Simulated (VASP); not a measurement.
## Bi2S2O under changes of volume

One of the cells (21.434 Å³/atom); the others are scaled copies at fixed shape and fractional positions:

```xyz
10
Lattice="3.9342 0.0000 0.0000 0.0000 3.9342 0.0000 0.0000 0.0000 13.8483" Properties=species:S:1:pos:R:3 pbc="T T T"
Bi    0.0000    1.9671    5.6618
Bi    1.9671    0.0000    8.1864
Bi    1.9671    0.0000    1.8256
Bi    0.0000    1.9671   12.0227
S     1.9671    0.0000    4.3376
S     0.0000    1.9671    9.5107
S     0.0000    1.9671    1.4488
S     1.9671    0.0000   12.3995
O     1.9671    1.9671    6.9241
O     0.0000    0.0000    6.9241
```

The cell comes from a database or a generator and needn't be the stable form of this composition.

* Program: VASP 6.6.1
* Functional: PBEsol
* Potentials or basis: VASP PAW PBE potentials, release 64 (Bi_d, S, O)
* Cutoff: 520 eV
* k mesh: 6 × 6 × 2
* Occupations: gaussian, width 0.02 eV
* Spin: no spin polarisation

| volume (Å³/atom) | energy over the lowest point (meV/atom) | pressure (GPa) | gap on the mesh (eV) | largest force (eV/Å) |
| --- | --- | --- | --- | --- |
| 20.577 | ? | ? | ? | ? |
| 21.006 | 2.80 | 1.9 | 0.93 | 0.237 |
| 21.434 | 0.00 | 0.0 | 0.94 | 0.005 |
| 21.863 | 2.11 | -1.7 | 0.95 | 0.214 |
| 22.292 | 8.64 | -3.3 | 0.96 | 0.413 |

Task: What does the run at 20.577 Å³/atom give?

Result: Energy over the lowest point 11.08 meV/atom; pressure 4.1 GPa; gap on the mesh 0.91 eV; largest force 0.492 eV/Å.

Worked out: A Birch-Murnaghan fit of order 2 (a polynomial in V^(-2/3)) to the other rows has its minimum at 21.46 Å³/atom with B0 = V·E''(V) = 91 GPa at fixed shape and positions, which overstates the stiffness. It gives 11.01 meV/atom at 20.577 Å³/atom, against the run's 11.08, and -dE/dV = 4.1 GPa, against 4.1. 

Energies are extrapolated to zero smearing.

Caveats: the PAW data sets were made with another functional, which shifts forces and pressure a little; spin-orbit coupling is left out, which as a rule narrows the gap of such compounds by several tenths of an eV; this functional lacks dispersion, which binds the layers, so the pressure and a relaxed spacing across them are unreliable.

A mesh can miss the band edges.

Run times: 5 timed runs behind this (PBEsol equation of state; inputs of 10 atoms) took 49 to 64 s of wall time each (median 57 s), on 4 MPI ranks of Intel Xeon 6975P-C (Granite Rapids). Launch command: `mpirun -np 4 vasp_std > vasp.out`. The hosts were shared with other jobs, which can slow a run.
